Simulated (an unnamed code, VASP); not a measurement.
# Cross-check of GaSb between VASP and the unnamed code

Wanted: the spread between two codes on one cell, functional and k mesh. The structure shown comes from an earlier run, which isn't shown and may have moved the atoms alone.

Program: the unnamed code. Level of theory: plane waves, with VASP 6.6.1 beside it; LDA. Results are calculated unless marked as measured.

## (1) Set-up

Symmetry: F-43m, No. 216, cubic system. Conventional cell: a = 6.269 Å, b = 6.269 Å, c = 6.269 Å, α = 90.00°, β = 90.00°, γ = 90.00°. Ga has 4 Sb at 2.71 Å nearest. Nearest to Sb lie 4 Ga at 2.71 Å. Farther neighbours are not listed.

## (2) the unnamed code: elastic constants, LDA

The unnamed code runs on its default PAW (the set named soft_2) files.

Elastic constants are differences of stresses under small strains, so they test the stress and the mesh.

Contents of input.yaml:

```yaml
crystal:
  lattice:
    - [0.0, 3.1343056504, 3.1343056504]
    - [3.1343056504, 0.0, 3.1343056504]
    - [3.1343056504, 3.1343056504, 0.0]
  atoms:
    - { symbol: Ga, position: [0.0, 0.0, 0.0] }
    - { symbol: Sb, position: [0.25, 0.25, 0.25] }
kpoints:
  mp_grid: { grid: [14, 14, 14] }
hamiltonian:
  xc: lda
scf:
  occupations: { method: fermi_dirac, width: 1.0 }
output:
  forces: true
  stress: true
  eigenvalues: true
elastic:
  mode: relaxed_ion
  stencil: two_point
  amplitude: 0.01
```

Command:

```console
$ dft run input.yaml --threads 4 --pin off --max-ram 16384MiB --backend cpu --events-out ev --progress --plain --runs-dir out
```

Numbers of over 12 decimals in the logs are rounded to 6 here.

Log:

```text
band count auto-derived: 34 (N_el = 28.0; filled up to band 14; 18 by the electrons, moments and atoms)
Engine: dft, x86_64-unknown-linux-gnu
Pseudopotentials: kind: paw
Pseudopotential: Ga, paw, valence charge 13, recommended cutoff 420 eV (normal), Ga.paw
Pseudopotential: Sb, paw, valence charge 15, recommended cutoff 420 eV (normal), Sb.paw
Functional definition: SPW92
  exchange = slater_x
  correlation = pw_c
Crystal: 2 atoms, lattice volume = 61.582 Å³
Basis set: ecut = 420 eV, 1243 PW (Γ)
Bands: 34, of which v1, the nominal top of the filled ones, is band 14 counted from 1 (13 counted from 0)
Symmetry: 24 space group operations
Space group: F-43m (ITA 216), of the structure as read, at distance tolerance 3.9e-5 Å
k-points: 104 of 2744 (time reversal used)
Non-local potential: Ga, projectors of the file, l = 0: 2, l = 1: 2, l = 2: 3, l = 3: 1
Non-local potential: Sb, projectors of the file, l = 0: 2, l = 1: 2, l = 2: 2, l = 3: 2
PAW form: soft (Blöchl's): semilocal exchange-correlation on the pseudo side does not see the compensation charge
PAW frozen core: Ga, regenerated for the run's functional, and the local potential with it (the file was generated under x = pbe(κ = 0.804, μ = 0.219515), c = pbe(β = 0.066725))
PAW frozen core: Sb, regenerated for the run's functional, and the local potential with it (the file was generated under x = pbe(κ = 0.804, μ = 0.219515), c = pbe(β = 0.066725))
PAW one-centre angular grid: Ga, 590 points (default); XC on 64 Gauss nodes
PAW one-centre angular grid: Sb, 590 points (default); XC on 64 Gauss nodes
Initial density: superposition of atomic densities (neutral atoms: chi_scale 0, normalization atom), corrected by the library's trained network
Initial wavefunctions: pseudopotential atomic-orbital guess
Functional: x = slater, c = lda
SCF iter   1: F=—  HF=-10044.158178 eV  |F-HF|=—  |Δ(HF+E_count)|=         —  Δρ=1.02e-2  dr2=6.21e-2  ethr=1.77e-3  ⟨swp⟩=6.8  Hψ=16780  notcnv=0
preconditioner: auto → Kerker (q_TF=auto, 2.392 Å⁻¹)  [metal: Δε(μ)=0.035 eV  Ē_g=23.619 eV  σ=1.000 eV  W_gap=0.01  n_scr=14 (ndim 8)  ℏωp=20.1 eV  f_vac=0.111  D(μ)=0.88/eV (n_scr^D=0)]
SCF iter   2: F=—  HF=-10044.148611 eV  |F-HF|=—  |Δ(HF+E_count)|=   9.57e-3  Δρ=6.67e-3  dr2=2.66e-2  ethr=2.22e-4  ⟨swp⟩=1.0  Hψ=4368  notcnv=0
SCF iter   3: F=—  HF=-10044.146914 eV  |F-HF|=—  |Δ(HF+E_count)|=   1.70e-3  Δρ=3.33e-3  dr2=4.67e-3  ethr=9.51e-5  ⟨swp⟩=2.0  Hψ=4056  notcnv=0
SCF iter   4: F=—  HF=-10044.142691 eV  |F-HF|=—  |Δ(HF+E_count)|=   4.22e-3  Δρ=1.43e-3  dr2=1.33e-3  ethr=1.67e-5  ⟨swp⟩=2.0  Hψ=4073  notcnv=0
SCF iter   5: F=—  HF=-10044.142869 eV  |F-HF|=—  |Δ(HF+E_count)|=   1.78e-4  Δρ=1.07e-3  dr2=5.14e-4  ethr=4.75e-6  ⟨swp⟩=2.1  Hψ=4813  notcnv=0
SCF iter   6: F=—  HF=-10044.142631 eV  |F-HF|=—  |Δ(HF+E_count)|=   2.38e-4  Δρ=4.39e-4  dr2=9.62e-5  ethr=1.84e-6  ⟨swp⟩=3.0  Hψ=5639  notcnv=0
SCF iter   7: F=—  HF=-10044.142604 eV  |F-HF|=—  |Δ(HF+E_count)|=   2.67e-5  Δρ=1.90e-4  dr2=1.29e-5  ethr=3.43e-7  ⟨swp⟩=2.0  Hψ=4069  notcnv=0
SCF iter   8: F=—  HF=-10044.142597 eV  |F-HF|=—  |Δ(HF+E_count)|=   7.28e-6  Δρ=1.57e-5  dr2=1.41e-7  ethr=4.60e-8  ⟨swp⟩=2.8  Hψ=5843  notcnv=0
SCF iter   9: F=—  HF=-10044.142596 eV  |F-HF|=—  |Δ(HF+E_count)|=   5.37e-7  Δρ=5.01e-6  dr2=1.89e-8  ethr=5.05e-10  ⟨swp⟩=2.4  Hψ=5524  notcnv=0
SCF iter  10: F=—  HF=-10044.142596 eV  |F-HF|=—  |Δ(HF+E_count)|=   2.22e-9  Δρ=1.23e-6  dr2=2.15e-9  ethr=6.76e-11  ⟨swp⟩=2.5  Hψ=4370  notcnv=0
[...]
SCF 1 converged in 14 iterations: F = -10044.142596 eV  dr2 = 2.59e-15
  greatest PAW one-centre occupation: 0.998 electrons in one spin orbital (limit 2), on the Sb atom at site 1 (counted from 0), in its partial waves of l = 2
Crystal: 2 atoms, lattice volume = 60.966 Å³
Basis set: ecut = 420 eV, 1235 PW (Γ)
Symmetry: 8 space group operations
k-points: 244 of 2744 (time reversal used)
Initial density: handed on by an earlier stage of this run
Initial wavefunctions: those handed on with the density
[...]
SCF 8 converged in 13 iterations: F = -10044.142070 eV  dr2 = 1.16e-14
relax step   1: F+E_penalty+E_count = -10044.14207025 eV  Δ(F+E_penalty+E_count) = +0.000e0 eV  max|allowed force component| = 6.068e-2 eV/Å  Δτ_max = 0.0000 Å  (13 SCF iters, accepted)
[...]
preconditioner: auto → Kerker (q_TF=auto, 2.392 Å⁻¹)  [metal: Δε(μ)=0.056 eV  Ē_g=23.570 eV  σ=1.000 eV  W_gap=0.01  n_scr=14 (ndim 8)  ℏωp=20.1 eV  f_vac=0.066  D(μ)=0.87/eV (n_scr^D=0)]
[...]
SCF iter   4: F=—  HF=-10044.142494 eV  |F-HF|=—  |Δ(HF+E_count)|=   2.32e-7  Δρ=5.43e-6  dr2=1.53e-8  ethr=1.10e-9  ⟨swp⟩=2.2  Hψ=18813  notcnv=0
SCF iter   5: F=—  HF=-10044.142494 eV  |F-HF|=—  |Δ(HF+E_count)|=   6.89e-9  Δρ=2.74e-6  dr2=4.67e-9  ethr=5.48e-11  ⟨swp⟩=2.5  Hψ=23060  notcnv=0
SCF iter   6: F=—  HF=-10044.142494 eV  |F-HF|=—  |Δ(HF+E_count)|=  7.06e-10  Δρ=1.19e-6  dr2=1.41e-9  ethr=1.67e-11  ⟨swp⟩=2.4  Hψ=17562  notcnv=0
SCF iter   7: F=—  HF=-10044.142494 eV  |F-HF|=—  |Δ(HF+E_count)|=  3.38e-10  Δρ=4.57e-7  dr2=2.78e-10  ethr=5.04e-12  ⟨swp⟩=2.0  Hψ=20676  notcnv=0
SCF iter   8: F=—  HF=-10044.142494 eV  |F-HF|=—  |Δ(HF+E_count)|=  2.18e-11  Δρ=1.19e-7  dr2=1.89e-11  ethr=9.92e-13 (applied; sched 1.00e-12)  ⟨swp⟩=2.0  Hψ=16408  notcnv=0
SCF iter   9: F=—  HF=-10044.142494 eV  |F-HF|=—  |Δ(HF+E_count)|=  3.64e-12  Δρ=2.79e-8  dr2=7.05e-13  ethr=6.76e-14 (applied; sched 1.00e-12)  ⟨swp⟩=2.0  Hψ=17585  notcnv=0
SCF iter  10: F=-10044.142494 eV  HF=-10044.142494 eV  |F-HF|=0.00e0  |Δ(HF+E_count)|=    0.00e0  Δρ=6.36e-9  dr2=4.14e-14  ethr=1.00e-12  ⟨swp⟩=4.0  Hψ=37158  notcnv=0
SCF 9 converged in 10 iterations: F = -10044.142494 eV  dr2 = 4.14e-14
relax step   2: F+E_penalty+E_count = -10044.14249413 eV  Δ(F+E_penalty+E_count) = -4.239e-4 eV  max|allowed force component| = 3.974e-5 eV/Å  Δτ_max = 0.0070 Å  (10 SCF iters, accepted)
iter 1 solved again at ethr=1.00e-12 eV; its pass at ethr=3.10e-3 eV (dr2=4.81e-14 eV) is discarded
SCF iter   1: F=—  HF=-10044.142494 eV  |F-HF|=—  |Δ(HF+E_count)|=         —  Δρ=6.36e-9  dr2=4.14e-14  ethr=1.00e-12  ⟨swp⟩=2.4  Hψ=64111  notcnv=0
SCF iter   2: F=-10044.142494 eV  HF=-10044.142494 eV  |F-HF|=7.28e-12  |Δ(HF+E_count)|=  1.82e-12  Δρ=4.60e-9  dr2=2.31e-14  ethr=1.00e-12  ⟨swp⟩=4.1  Hψ=34652  notcnv=0
SCF 10 converged in 2 iterations: F = -10044.142494 eV  dr2 = 2.31e-14
SCF converged after 14 iterations
Free energy (F): -10044.142596 eV
Harris-Foulkes:  -10044.142596 eV  (|F-HF|=3.64e-12)
Internal energy: -10041.107885 eV  (E = F + TS)
E sigma→0 (E₀):  -10042.625241 eV
Entropy (-TS):   -3.034711 eV (-1517.356 meV/atom)
Fermi energy:    6.576423 eV
--- Per-component energies (eV) ---
  E_band       = -291.935326
  E_kinetic    = 324.308009
  E_local      = -4016.692863  (includes V_loc(G=0)·N_el)
  E_nonlocal   = 791.603677
  E_hartree    = 1834.938957
  E_xc         = -205.944018
  E_vxc        = -154.849367  (∫ρ·V_xc dr)
  E_paw        = -6337.609232  (= ΣΔE_a)
  E_vpaw       = -906.182559  (= ΣTr[D̂ρ^β])
  E_aug_tail   = -0.000136  (compensation charges beyond the density's cutoff)
  E_ewald      = -2433.999582
  E_core_change = 2.287303  (= ΣΔE_core)
  E_smearing   = -3.034711  (= −TS)
  E_closure    = 0.000000  (closes the sum)
  Σ components = -10044.142596   (vs F -10044.142596, Δ=0.00e0)
--- Forces (eV/Å), atoms counted from 1 ---
  atom   1  Ga     0.00000000     0.00000000     0.00000000
  atom   2  Sb     0.00000000    -0.00000000    -0.00000000
  max |Σ_I F_I| component: 2.05e-17 eV/Å
--- Stress (GPa, compression-positive) ---
       -0.005729       0.000000       0.000000
        0.000000      -0.005729       0.000000
       -0.000000       0.000000      -0.005729
  P = ⅓ Tr σ = -0.0057 GPa (-0.057 kbar)
--- Band table (eV; the first three rows and the last of 104) ---
  k-point 0: bands = [... 10 lower, -4.6715, 5.7462, 6.3770, 6.3770, 6.3770, 9.2336, 9.2336, 9.2336, ... 16 higher]
  k-point 1: bands = [... 10 lower, -4.6239, 5.0093, 6.2985, 6.2985, 6.8584, 9.3450, 9.3450, 9.3491, ... 16 higher]
  k-point 2: bands = [... 10 lower, -4.4838, 3.9630, 6.1057, 6.1057, 7.1124, 9.6157, 9.6157, 9.8447, ... 16 higher]
  k-point 103: bands = [... 10 lower, -2.5348, 0.0160, 3.4091, 3.6158, 9.4987, 9.9878, 11.3138, 11.4550, ... 16 higher]
--- Elastic constants: 2 strain directions × 2 members + reference (group order 24) ---
  dense FFT box of the reference and of every strained cell: 30×30×30
  strains applied: 11, 23; error gains: componentwise 1.00 (the most a stress slope's error grows in a printed constant), spectral 1.73 (1 for all six strains in a standard setting)
  C = ∂σ_k/∂η_j (tension-positive GPa; Voigt order 11 22 33 23 13 12):
        33.314     26.881     26.881      0.000      0.000      0.000
        26.881     33.314     26.881      0.000      0.000     -0.000
        26.881     26.881     33.314      0.000     -0.000     -0.000
        -0.000     -0.000     -0.000      5.432     -0.000     -0.000
        -0.000     -0.000     -0.000      0.000      5.432      0.000
        -0.000      0.000     -0.000      0.000      0.000      5.432
  reference stress σ⁰ (GPa):      0.006      0.006      0.006     -0.000      0.000     -0.000
  C* (energy form; C + prestress term) asymmetry max|C*_kj − C*_jk| = 1.776e-14 GPa — a small one proves nothing (zero by symmetry where the batch's group is 432, −43m or m−3m); a large one is finite-difference/SCF noise where every solve meets its electron count
  moduli (Voigt/Reuss/Hill, GPa): K = 29.03/29.03/29.03   G = 4.55/4.26/4.40   E = 12.57   ν = 0.428
  mechanically stable: yes (min eigenvalue of sym C = 5.43 GPa)
  strain η (Voigt 11):  stress-route row diagonal C_11 = 33.31 GPa, energy-path curvature d²(F+E_count+ΔE)/dδ²/Ω₀ = 33.32 GPa
         δ    σ_11 (GPa)             F (eV)   n_scf  n_hpsi   n_pw
    -1.000e-2      -0.3343      -10044.1419727      10  143792   1235   relax 0 steps, max|allowed force component| 8.02e-18 eV/Å
     1.000e-2       0.3320      -10044.1419450       8  117472   1243   relax 0 steps, max|allowed force component| 1.57e-17 eV/Å
  strain η (Voigt 23):  stress-route row diagonal C_44 = 5.43 GPa, energy-path curvature d²(F+E_count+ΔE)/dδ²/Ω₀ = 5.44 GPa
         δ    σ_23 (GPa)             F (eV)   n_scf  n_hpsi   n_pw
    -1.000e-2      -0.0543      -10044.1424941       2  102918   1243   relax 3 steps, max|allowed force component| 9.63e-6 eV/Å
     1.000e-2       0.0543      -10044.1424941       2  103195   1243   relax 2 steps, max|allowed force component| 3.97e-5 eV/Å
```

Run time: 2.2 min. Hardware: 4 threads of Intel Xeon Platinum 8259CL at 2.50GHz (Skylake/Cascade Lake), shared host; peak memory 1.2 GiB.

In the SCF lines HF is the Harris–Foulkes energy and dr2 the Hartree energy of the density residual, in eV; the loop may stop once dr2 is under the threshold and the program's other checks hold. Hψ counts applications of the Hamiltonian.

(Continued in part 2 of 2.)

[Lines on the potential files, build, host, timing and source positions are cut from VASP's logs without a mark.]

[Logs are printed without paths, hosts, clocks, repeated set-up lines and the standing remarks that a program may print on its own settings, such as how far it seeks lower states.]

[Hosts, paths, dates, database ids (printed as entryN), source tags and the programs' standing remarks are cut or masked in the printed files.]

[VASP runs that did not converge can be left out without a line of their own.]
